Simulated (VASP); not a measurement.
# K2MnS2: input slips in a magnetic run and what they do, part 2 of 2

Some runs on the magnet K2MnS2 get a fault in the input on purpose. Which of them show, and how? The starting structure is a measured crystal structure from the Crystallography Open Database. The reference starts from antiferromagnetic moments, in one pattern that fits into this cell.

VASP 6.6.1.

Results so far: reference 4.00 μB on Mn; starting moments of zero 0.00 μB on Mn.

### 4. Run with too few electronic steps

Level of this step: PBEsol, spin-polarised from an antiferromagnetic start; plane waves and PAW (Mn_pv, K_sv, S) (VASP).

A slip made on purpose: too few electronic steps. Against step 2 the input has NELM = 5.

Input file INCAR:

```
SYSTEM = K2MnS2
PREC = Accurate
ENCUT = 400
EDIFF = 1E-06
NELM = 5
ISMEAR = 1
SIGMA = 0.15
LREAL = .FALSE.
ALGO = Normal
GGA = PS
NBANDS = 58
ISPIN = 2
MAGMOM = 4 -4 0 0 0 0 0 0 0 0
LMAXMIX = 4
LORBIT = 11
LWAVE = .FALSE.
LCHARG = .FALSE.
KPAR = 8
```

Input file POSCAR:

```
K2MnS2
1.0
   -3.4660000000      6.3180000000      3.0895000000
    3.4660000000     -6.3180000000      3.0895000000
    3.4660000000      6.3180000000     -3.0895000000
Mn K S
2 4 4
Direct
    0.7500000000      0.7500000000      0.0000000000
    0.2500000000      0.2500000000      0.0000000000
    0.6478000000      0.1550000000      0.8028000000
    0.3522000000      0.8450000000      0.1972000000
    0.8522000000      0.6550000000      0.5072000000
    0.1478000000      0.3450000000      0.4928000000
    0.3965000000      0.3047000000      0.7012000000
    0.6035000000      0.6953000000      0.2988000000
    0.1035000000      0.8047000000      0.9082000000
    0.8965000000      0.1953000000      0.0918000000
```

Input file KPOINTS:

```
Automatic mesh
0
Gamma
6 6 6
0 0 0
```

Potentials, in the order of the species: Mn_pv, K_sv and S (PBE family, release 64).

Command:

```console
> mpirun -np 8 vasp_std
```

Output:

```text
[... set-up lines as in an earlier step ...]
 entering main loop
       N       E                     dE             d eps       ncg     rms          rms(c)
[... 4 cycles as in an earlier step ...]
DAV:   5    -0.557694115363E+02   -0.14057E+00   -0.14052E+00 18632   0.361E+00
 -----------------------------------------------------------------------------
|                                                                             |
|           W    W    AA    RRRRR   N    N  II  N    N   GGGG   !!!           |
|           W    W   A  A   R    R  NN   N  II  NN   N  G    G  !!!           |
|           W    W  A    A  R    R  N N  N  II  N N  N  G       !!!           |
|           W WW W  AAAAAA  RRRRR   N  N N  II  N  N N  G  GGG   !            |
|           WW  WW  A    A  R   R   N   NN  II  N   NN  G    G                |
|           W    W  A    A  R    R  N    N  II  N    N   GGGG   !!!           |
|                                                                             |
|     The electronic self-consistency was not achieved in the given           |
|     number of steps (NELM). The forces and other quantities evaluated       |
|     might not be reliable so examine the results carefully. If you find     |
|     spurious results, we suggest increasing NELM, if you were close to      |
|     convergence or switching to a different ALGO or adjusting the           |
|     density mixing parameters otherwise.                                    |
|                                                                             |
 -----------------------------------------------------------------------------

   1 F= -.55769412E+02 E0= -.55776052E+02  d E =0.199201E-01  mag=     0.0000
```

Elapsed: 95 s, on 8 MPI ranks of AMD EPYC 7R43, shared host; peak memory 7.1 GiB.

Parts of OUTCAR (step 4):

```text
  Total      -82.8446314    -87.3288806    -80.1095187      0.0000000      0.0000000      0.0000000
  in kB     -490.4769263   -517.0256684   -474.2838469      0.0000000      0.0000000      0.0000000
  external PRESSURE =    -493.9288139 kB  Pullay stress =       0.0000000 kB

 POSITION                                       TOTAL-FORCE (eV/Angst)
 -----------------------------------------------------------------------------------
      0.00000      0.00000      4.63425        -0.000000      0.000000      0.000000
      0.00000      0.00000      1.54475        -0.000000      0.000000      0.000000
      1.07446      8.18560      0.00000        -0.118142      0.068351     -0.000000
      2.39154     -1.86760      3.08950         0.118142     -0.068351      0.000000
      1.07446      4.45040      3.08950        -0.118142     -0.068351     -0.000000
      2.39154      1.86760     -0.00000         0.118142      0.068351      0.000000
      2.11218      5.01017     -0.00000         0.173337      0.344166      0.000000
      1.35382      1.30783      3.08950        -0.173337     -0.344166     -0.000000
      5.57818      1.30783     -0.00000         0.173337     -0.344166     -0.000000
     -2.11218      5.01017      3.08950        -0.173337      0.344166      0.000000
 -----------------------------------------------------------------------------------
    total drift:                                0.000000     -0.000000      0.000000

  FREE ENERGIE OF THE ION-ELECTRON SYSTEM (eV)
  ---------------------------------------------------
  free  energy   TOTEN  =       -55.7694115363 eV

  energy  without entropy=      -55.7893316214  energy(sigma->0) =      -55.77605156

 magnetization (x)
# of ion       s       p       d       tot
------------------------------------------
    1        0.020   0.034   3.706   3.759
    2       -0.020  -0.034  -3.706  -3.759
    3        0.000   0.000   0.000   0.000
    4        0.000   0.000   0.000   0.000
    5        0.000   0.000   0.000   0.000
    6        0.000   0.000   0.000   0.000
    7        0.000   0.000   0.000   0.000
    8        0.000   0.000   0.000   0.000
    9        0.000   0.000   0.000   0.000
   10        0.000   0.000   0.000   0.000
--------------------------------------------------
tot          0.000   0.000   0.000   0.000

[... 2 parts as in an earlier step ...]

[... 1 further part left out ...]
[key lines of the parts left out:]
E-fermi :   2.7058
```

The electronic loop didn't reach EDIFF within its 5 cycles (NELM).

### 5. Run with spin polarisation switched off

A slip made on purpose: spin polarisation switched off. Against step 2 the input has no ISPIN and no MAGMOM (also changed: NELM, NBANDS and LMAXMIX).

Input file INCAR:

```
SYSTEM = K2MnS2
PREC = Accurate
ENCUT = 400
EDIFF = 1E-06
NELM = 60
ISMEAR = 1
SIGMA = 0.15
LREAL = .FALSE.
ALGO = Normal
GGA = PS
NBANDS = 53
LORBIT = 11
LWAVE = .FALSE.
LCHARG = .FALSE.
KPAR = 8
```

POSCAR is that of step 4.

KPOINTS is that of step 4.

Command:

```console
> mpirun -np 8 vasp_std
```

Output:

```text
[... set-up lines as in an earlier step ...]
 entering main loop
       N       E                     dE             d eps       ncg     rms          rms(c)
DAV:   1     0.675986135768E+03    0.67599E+03   -0.37773E+04  5556   0.126E+03
DAV:   2     0.143315740850E+02   -0.66165E+03   -0.64221E+03  5546   0.373E+02
DAV:   3    -0.501329992033E+02   -0.64465E+02   -0.63742E+02  7387   0.108E+02
DAV:   4    -0.523168787247E+02   -0.21839E+01   -0.21648E+01  6136   0.181E+01
[...]
DAV:  15    -0.471444074901E+02   -0.37320E-04   -0.71625E-05  6000   0.265E-02    0.107E-02
DAV:  16    -0.471444118798E+02   -0.43897E-05   -0.74737E-06  5566   0.934E-03    0.592E-03
DAV:  17    -0.471444123493E+02   -0.46952E-06   -0.62003E-07  3176   0.325E-03
   1 F= -.47144412E+02 E0= -.47139990E+02  d E =-.132664E-01
```

Run time: 2.4 min. Hardware: 8 MPI ranks; peak memory 4.9 GiB; 19 min of CPU time.

Parts of OUTCAR (step 5):

```text
  Total       -9.8509907     -9.2701069    -17.3077450      0.0000000      0.0000000      0.0000000
  in kB      -58.3222302    -54.8831401   -102.4695194      0.0000000      0.0000000      0.0000000
  external PRESSURE =     -71.8916299 kB  Pullay stress =       0.0000000 kB

 POSITION                                       TOTAL-FORCE (eV/Angst)
 -----------------------------------------------------------------------------------
      0.00000      0.00000      4.63425        -0.000000     -0.000000     -0.000000
      0.00000      0.00000      1.54475        -0.000000     -0.000000      0.000000
      1.07446      8.18560      0.00000         0.117698     -0.112465      0.000000
      2.39154     -1.86760      3.08950        -0.117698      0.112465     -0.000000
      1.07446      4.45040      3.08950         0.117698      0.112465     -0.000000
      2.39154      1.86760     -0.00000        -0.117698     -0.112465      0.000000
      2.11218      5.01017     -0.00000         1.491601      1.442788     -0.000000
      1.35382      1.30783      3.08950        -1.491601     -1.442788      0.000000
      5.57818      1.30783     -0.00000         1.491601     -1.442788     -0.000000
     -2.11218      5.01017      3.08950        -1.491601      1.442788      0.000000
 -----------------------------------------------------------------------------------
    total drift:                                0.000000     -0.000000      0.000000

  FREE ENERGIE OF THE ION-ELECTRON SYSTEM (eV)
  ---------------------------------------------------
  free  energy   TOTEN  =       -47.1444123493 eV

  energy  without entropy=      -47.1311459869  energy(sigma->0) =      -47.13999023

[... 1 part as in an earlier step ...]

[... 2 further parts left out ...]
[key lines of the parts left out:]
E-fermi :   2.6127
```

Without spin polarisation there are no moments by construction; the energy lies +423.2 meV an atom from the reference.

### 6. Run with a smearing far too wide

A slip made on purpose: a smearing far too wide. Against step 2 the input has ISMEAR = -1 and SIGMA = 0.8 (also changed: NELM).

Input file INCAR:

```
SYSTEM = K2MnS2
PREC = Accurate
ENCUT = 400
EDIFF = 1E-06
NELM = 60
ISMEAR = -1
SIGMA = 0.8
LREAL = .FALSE.
ALGO = Normal
GGA = PS
NBANDS = 58
ISPIN = 2
MAGMOM = 4 -4 0 0 0 0 0 0 0 0
LMAXMIX = 4
LORBIT = 11
LWAVE = .FALSE.
LCHARG = .FALSE.
KPAR = 8
```

POSCAR is that of step 5.

KPOINTS is that of step 5.

Command:

```console
> mpirun -np 8 vasp_std
```

Output:

```text
[... set-up lines as in an earlier step ...]
 entering main loop
       N       E                     dE             d eps       ncg     rms          rms(c)
DAV:   1     0.657311969884E+03    0.65731E+03   -0.37216E+04 11920   0.115E+03
DAV:   2     0.325497621189E+01   -0.65406E+03   -0.62811E+03 11880   0.349E+02
DAV:   3    -0.573471255251E+02   -0.60602E+02   -0.59762E+02 15880   0.994E+01
DAV:   4    -0.595142710147E+02   -0.21671E+01   -0.21377E+01 14000   0.170E+01
[...]
DAV:  22    -0.552326444092E+02   -0.16516E-04   -0.30156E-04 13504   0.539E-02    0.792E-03
DAV:  23    -0.552326497040E+02   -0.52948E-05   -0.55014E-05 11912   0.192E-02    0.564E-03
DAV:  24    -0.552326520477E+02   -0.23437E-05   -0.46420E-05 11880   0.208E-02    0.243E-03
 hard stop encountered!  aborting job ...
 [... a notice as in an earlier step ...]

 soft stop encountered!  aborting job ...
   1 F= -.55232652E+02 E0= -.48937240E+02  d E =-.125908E+02  mag=     0.0000
 deleting file STOPCAR
```

It took 7.1 min on 8 MPI ranks; peak memory 7.6 GiB.

The run was stopped at its time limit.

### 7. All runs side by side

| run | ended | mean size of the moment on Mn (μB) | cell (μB) | gap on the mesh (eV) | core minutes |
| --- | --- | --- | --- | --- | --- |
| reference | converged | 4.0 | 0.0 | 2.02 | 44.9 |
| starting moments of zero | converged | 0.0 | 0.0 | none | 49.3 |
| too few electronic steps | not converged | - | - | - | 12.7 |
| spin polarisation switched off | converged | 0.0 | - | none | 19.1 |
| a smearing far too wide | cut off by time | - | - | - | 56.7 |

Core minutes are wall time times ranks of the run shown, on a shared host.

### 8. What came out

```json
{
 "mean size of the moment on Mn, reference": "4.00 μB",
 "mean size of the moment on Mn, starting moments of zero": "0.00 μB",
 "mean size of the moment on Mn, spin polarisation switched off": "0.00 μB",
 "run with too few electronic steps": "not converged",
 "run with a smearing far too wide": "cut off by time"
}
```

What this shows: The run with too few electronic steps didn't converge. The run with a smearing far too wide was cut off by time, so it gives no result to compare. Finished, but with signs in the output that stand out against the reference: starting moments of zero, with the Mn moment changed from 4.00 to 0.00 μB and the energy by +423 meV an atom (signs: no moments, where the reference has up to 4.00 μB, a stress of up to 10.3 GPa and forces of up to 2.08 eV/Å); spin polarisation switched off, with the Mn moment changed from 4.00 to 0.00 μB and the energy by +423 meV an atom (signs: no moments, where the reference has up to 4.00 μB, a stress of up to 10.2 GPa and forces of up to 2.08 eV/Å). Further runs on this material are not shown.

[Lines on the potential files, build, host, timing and source positions are cut from VASP's logs without a mark.]

[Logs are printed without paths, hosts, clocks, repeated set-up lines and the standing remarks that a program may print on its own settings, such as how far it seeks lower states.]

[Hosts, paths, dates, database ids (printed as entryN), source tags and the programs' standing remarks are cut or masked in the printed files.]
